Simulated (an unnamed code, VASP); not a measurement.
# Cross-check of MgTe between VASP and the unnamed code, part 2 of 3

One calculation is typed for both programs; each brings its own data sets and cutoff. How far apart do they land?

VASP 6.6.1 and the unnamed code.

So far: The structure; VASP: zone-centre phonons, LDA.

### Step 2. VASP: zone-centre phonons, LDA (continued)

Level of this step: LDA; plane waves and PAW (Te, Mg) (VASP).

OUTCAR, selected parts (step 2):

```text
ion  position               nearest neighbor table
   1  0.667  0.333  0.881-   4 2.73   4 2.73   4 2.73   3 2.73
   2  0.333  0.667  0.381-   3 2.73   3 2.73   3 2.73   4 2.73
   3  0.667  0.333  0.504-   2 2.73   2 2.73   2 2.73   1 2.73
   4  0.333  0.667  0.004-   1 2.73   1 2.73   1 2.73   2 2.73

  LATTYP: Found a hexagonal cell.
 ALAT       =     4.4639256220
 C/A-ratio  =     1.6259558963

 Subroutine GETGRP returns: Found 12 space group operations
 (whereof  6 operations were pure point group operations)

The static configuration has the point symmetry C_3v.
 The point group associated with its full space group is C_6v.

 Found     56 irreducible k-points:

   k-points           NKPTS =     56   k-points in BZ     NKDIM =     56   number of bands    NBANDS=     14

   dimension x,y,z NGX =    36 NGY =   36 NGZ =   54
   dimension x,y,z NGXF=    72 NGYF=   72 NGZF=  108

   ENCUT  =  500.0 eV  36.75 Ry    6.06 a.u.   8.14  8.14 13.23*2*pi/ulx,y,z

   NELECT =      16.0000    total number of electrons

 k-points in reciprocal lattice and weights: Automatic mesh
   0.00000000  0.00000000  0.00000000       0.002
   0.10000000  0.00000000  0.00000000       0.010
   0.20000000  0.00000000  0.00000000       0.010
   0.30000000  0.00000000  0.00000000       0.010
   0.40000000  0.00000000  0.00000000       0.010
   0.50000000  0.00000000  0.00000000       0.005
   0.10000000  0.10000000  0.00000000       0.010
   0.20000000  0.10000000  0.00000000       0.020
   0.30000000  0.10000000  0.00000000       0.020
[...]
0.40000000  0.20000000  0.50000000       0.010
   0.30000000  0.30000000  0.50000000       0.010

 average (electrostatic) potential at core
       1 -91.2265       2 -91.2265       3 -38.5097       4 -38.5097

 POSITION                                       TOTAL-FORCE (eV/Angst)
 -----------------------------------------------------------------------------------
      2.23196      1.28862      6.39313         0.000000     -0.000000      0.000106
     -0.00000      2.57725      2.76406        -0.000000      0.000000      0.000106
      2.23196      1.28862      3.65940         0.000000     -0.000000     -0.000106
     -0.00000      2.57725      0.03033        -0.000000      0.000000     -0.000106
 -----------------------------------------------------------------------------------
    total drift:                               -0.000000     -0.000000     -0.000276

 MACROSCOPIC STATIC DIELECTRIC TENSOR (including local field effects in DFT)
 ------------------------------------------------------
           5.588738     0.000000     0.000000
          -0.000000     5.588738    -0.000000
           0.000000     0.000000     5.719718
 ------------------------------------------------------

 PIEZOELECTRIC TENSOR (including local field effects)  for field in x, y, z        (C/m^2)
          XX          YY          ZZ          XY          YZ          ZX
  --------------------------------------------------------------------------------
  x     0.00000     0.00000    -0.00000     0.00000     0.00000     0.21938
  y    -0.00000     0.00000    -0.00000     0.00000     0.21938     0.00000
  z     0.21640     0.21640    -0.41784     0.00000     0.00000     0.00000

 BORN EFFECTIVE CHARGES (including local field effects) (in |e|, cummulative output)
 ---------------------------------------------------------------------------------
 ion    1
    1    -1.83779     0.00000     0.00000
    2     0.00000    -1.83779     0.00000
    3     0.00000    -0.00000    -1.92966
 ion    2
    1    -1.83779     0.00000    -0.00000
    2     0.00000    -1.83779     0.00000
    3     0.00000     0.00000    -1.92966
 ion    3
    1     1.83779     0.00000     0.00000
    2     0.00000     1.83779    -0.00000
    3     0.00000     0.00000     1.92966
 ion    4
    1     1.83779     0.00000     0.00000
    2     0.00000     1.83779     0.00000
    3    -0.00000    -0.00000     1.92966

 Eigenvectors and eigenvalues of the dynamical matrix
 ----------------------------------------------------

   1 f  =    8.385079 THz    52.685003 2PiTHz  279.696119 cm-1    34.677883 meV
             X         Y         Z           dx          dy          dz
      2.231963  1.288624  6.393133    -0.000000    0.000000    0.122297
     -0.000000  2.577249  2.764060    -0.000000    0.000000   -0.122297
      2.231963  1.288624  3.659400     0.000000   -0.000000   -0.696451
     -0.000000  2.577249  0.030327     0.000000   -0.000000    0.696451

   2 f  =    7.754882 THz    48.725360 2PiTHz  258.675017 cm-1    32.071600 meV
             X         Y         Z           dx          dy          dz
      2.231963  1.288624  6.393133    -0.282773    0.000002    0.000000
     -0.000000  2.577249  2.764060    -0.282773    0.000002    0.000000
      2.231963  1.288624  3.659400     0.648105   -0.000004   -0.000000
     -0.000000  2.577249  0.030327     0.648105   -0.000004   -0.000000

   3 f  =    7.754882 THz    48.725360 2PiTHz  258.675017 cm-1    32.071600 meV
             X         Y         Z           dx          dy          dz
      2.231963  1.288624  6.393133     0.000002    0.282773    0.000000
     -0.000000  2.577249  2.764060     0.000002    0.282773    0.000000
      2.231963  1.288624  3.659400    -0.000004   -0.648105   -0.000000
     -0.000000  2.577249  0.030327    -0.000004   -0.648105   -0.000000

   4 f  =    7.665244 THz    48.162147 2PiTHz  255.685012 cm-1    31.700887 meV
             X         Y         Z           dx          dy          dz
      2.231963  1.288624  6.393133    -0.282564    0.000002    0.000000
     -0.000000  2.577249  2.764060     0.282564   -0.000002    0.000000
      2.231963  1.288624  3.659400    -0.648195    0.000004   -0.000000
     -0.000000  2.577249  0.030327     0.648195   -0.000004   -0.000000

   5 f  =    7.665244 THz    48.162147 2PiTHz  255.685012 cm-1    31.700887 meV
             X         Y         Z           dx          dy          dz
      2.231963  1.288624  6.393133     0.000002    0.282564    0.000000
     -0.000000  2.577249  2.764060    -0.000002   -0.282564    0.000000
      2.231963  1.288624  3.659400     0.000004    0.648195   -0.000000
     -0.000000  2.577249  0.030327    -0.000004   -0.648195   -0.000000

   6 f  =    7.577459 THz    47.610579 2PiTHz  252.756825 cm-1    31.337838 meV
             X         Y         Z           dx          dy          dz
      2.231963  1.288624  6.393133    -0.000000    0.000000   -0.282889
     -0.000000  2.577249  2.764060     0.000000   -0.000000   -0.282889
      2.231963  1.288624  3.659400    -0.000000    0.000000    0.648054
     -0.000000  2.577249  0.030327     0.000000   -0.000000    0.648054

   7 f  =    3.584978 THz    22.525079 2PiTHz  119.581982 cm-1    14.826269 meV
             X         Y         Z           dx          dy          dz
      2.231963  1.288624  6.393133     0.000000    0.000000   -0.696451
     -0.000000  2.577249  2.764060    -0.000000   -0.000000    0.696451
      2.231963  1.288624  3.659400    -0.000000    0.000000   -0.122297
     -0.000000  2.577249  0.030327    -0.000000    0.000000    0.122297

   8 f  =    0.971853 THz     6.106334 2PiTHz   32.417532 cm-1     4.019260 meV
             X         Y         Z           dx          dy          dz
      2.231963  1.288624  6.393133    -0.648195    0.000070   -0.000000
     -0.000000  2.577249  2.764060     0.648195   -0.000070    0.000000
      2.231963  1.288624  3.659400     0.282564   -0.000030   -0.000000
     -0.000000  2.577249  0.030327    -0.282564    0.000030    0.000000

   9 f  =    0.971853 THz     6.106334 2PiTHz   32.417532 cm-1     4.019260 meV
             X         Y         Z           dx          dy          dz
      2.231963  1.288624  6.393133    -0.000070   -0.648195   -0.000000
     -0.000000  2.577249  2.764060     0.000070    0.648195   -0.000000
      2.231963  1.288624  3.659400     0.000030    0.282564   -0.000000
     -0.000000  2.577249  0.030327    -0.000030   -0.282564   -0.000000

  10 f/i=    0.000524 THz     0.003289 2PiTHz    0.017463 cm-1     0.002165 meV
             X         Y         Z           dx          dy          dz
      2.231963  1.288624  6.393133     0.000000   -0.000000   -0.648054
     -0.000000  2.577249  2.764060     0.000000   -0.000000   -0.648054
      2.231963  1.288624  3.659400     0.000000   -0.000000   -0.282889
     -0.000000  2.577249  0.030327     0.000000   -0.000000   -0.282889

  11 f/i=    0.000852 THz     0.005356 2PiTHz    0.028435 cm-1     0.003526 meV
             X         Y         Z           dx          dy          dz
      2.231963  1.288624  6.393133    -0.017315    0.647873   -0.000000
     -0.000000  2.577249  2.764060    -0.017315    0.647873   -0.000000
      2.231963  1.288624  3.659400    -0.007555    0.282672   -0.000000
     -0.000000  2.577249  0.030327    -0.007555    0.282672   -0.000000

  12 f/i=    0.000852 THz     0.005356 2PiTHz    0.028435 cm-1     0.003526 meV
             X         Y         Z           dx          dy          dz
      2.231963  1.288624  6.393133    -0.647873   -0.017315   -0.000000
     -0.000000  2.577249  2.764060    -0.647873   -0.017315   -0.000000
      2.231963  1.288624  3.659400    -0.282672   -0.007555   -0.000000
     -0.000000  2.577249  0.030327    -0.282672   -0.007555   -0.000000

 MACROSCOPIC STATIC DIELECTRIC TENSOR IONIC CONTRIBUTION
 ------------------------------------------------------
           1.942947    -0.000000    -0.000000
          -0.000000     1.942947     0.000000
          -0.000000     0.000000     2.242803
 ------------------------------------------------------

 ELASTIC MODULI CONTR FROM IONIC RELAXATION (kBar)
 Direction    XX          YY          ZZ          XY          YZ          ZX
 --------------------------------------------------------------------------------
 XX        -265.0296    103.9558    161.2052     -0.0000     -0.0000      0.0000
 YY         103.9558   -265.0296    161.2052     -0.0000     -0.0000     -0.0000
 ZZ         161.2052    161.2052   -322.6733      0.0000      0.0000     -0.0000
 XY          -0.0000     -0.0000      0.0000   -184.4927     -0.0000     -0.0000
 YZ          -0.0000      0.0000      0.0000     -0.0000    -73.3648      0.0000
 ZX           0.0000     -0.0000     -0.0000     -0.0000      0.0000    -85.3649
 --------------------------------------------------------------------------------

 PIEZOELECTRIC TENSOR IONIC CONTR  for field in x, y, z        (C/m^2)
          XX          YY          ZZ          XY          YZ          ZX
  --------------------------------------------------------------------------------
  x     0.00000    -0.00000    -0.00000     0.00000     0.00000    -0.38321
  y    -0.00000    -0.00000     0.00000    -0.00000    -0.35526     0.00000
  z    -0.39991    -0.39991     0.80048    -0.00000    -0.00000     0.00000
```

Run times and hardware (LDA, MgTe, 4 atoms, k-mesh 10×10×6), on shared hosts:

| program | run | cutoff | hardware | wall time |
| --- | --- | --- | --- | --- |
| VASP | DFPT phonons and dielectric response | 500 eV | 8 MPI ranks of AMD EPYC 7571 | not given |
| unnamed code | DFPT phonons | 420 eV | 4 threads of Arm Neoverse N1 | 5.5 min |

(Continued in part 3 of 3.)

[Lines on the potential files, build, host, timing and source positions are cut from VASP's logs without a mark.]

[Logs are printed without paths, hosts, clocks, repeated set-up lines and the standing remarks that a program may print on its own settings, such as how far it seeks lower states.]

[Hosts, paths, dates, database ids (printed as entryN), source tags and the programs' standing remarks are cut or masked in the printed files.]
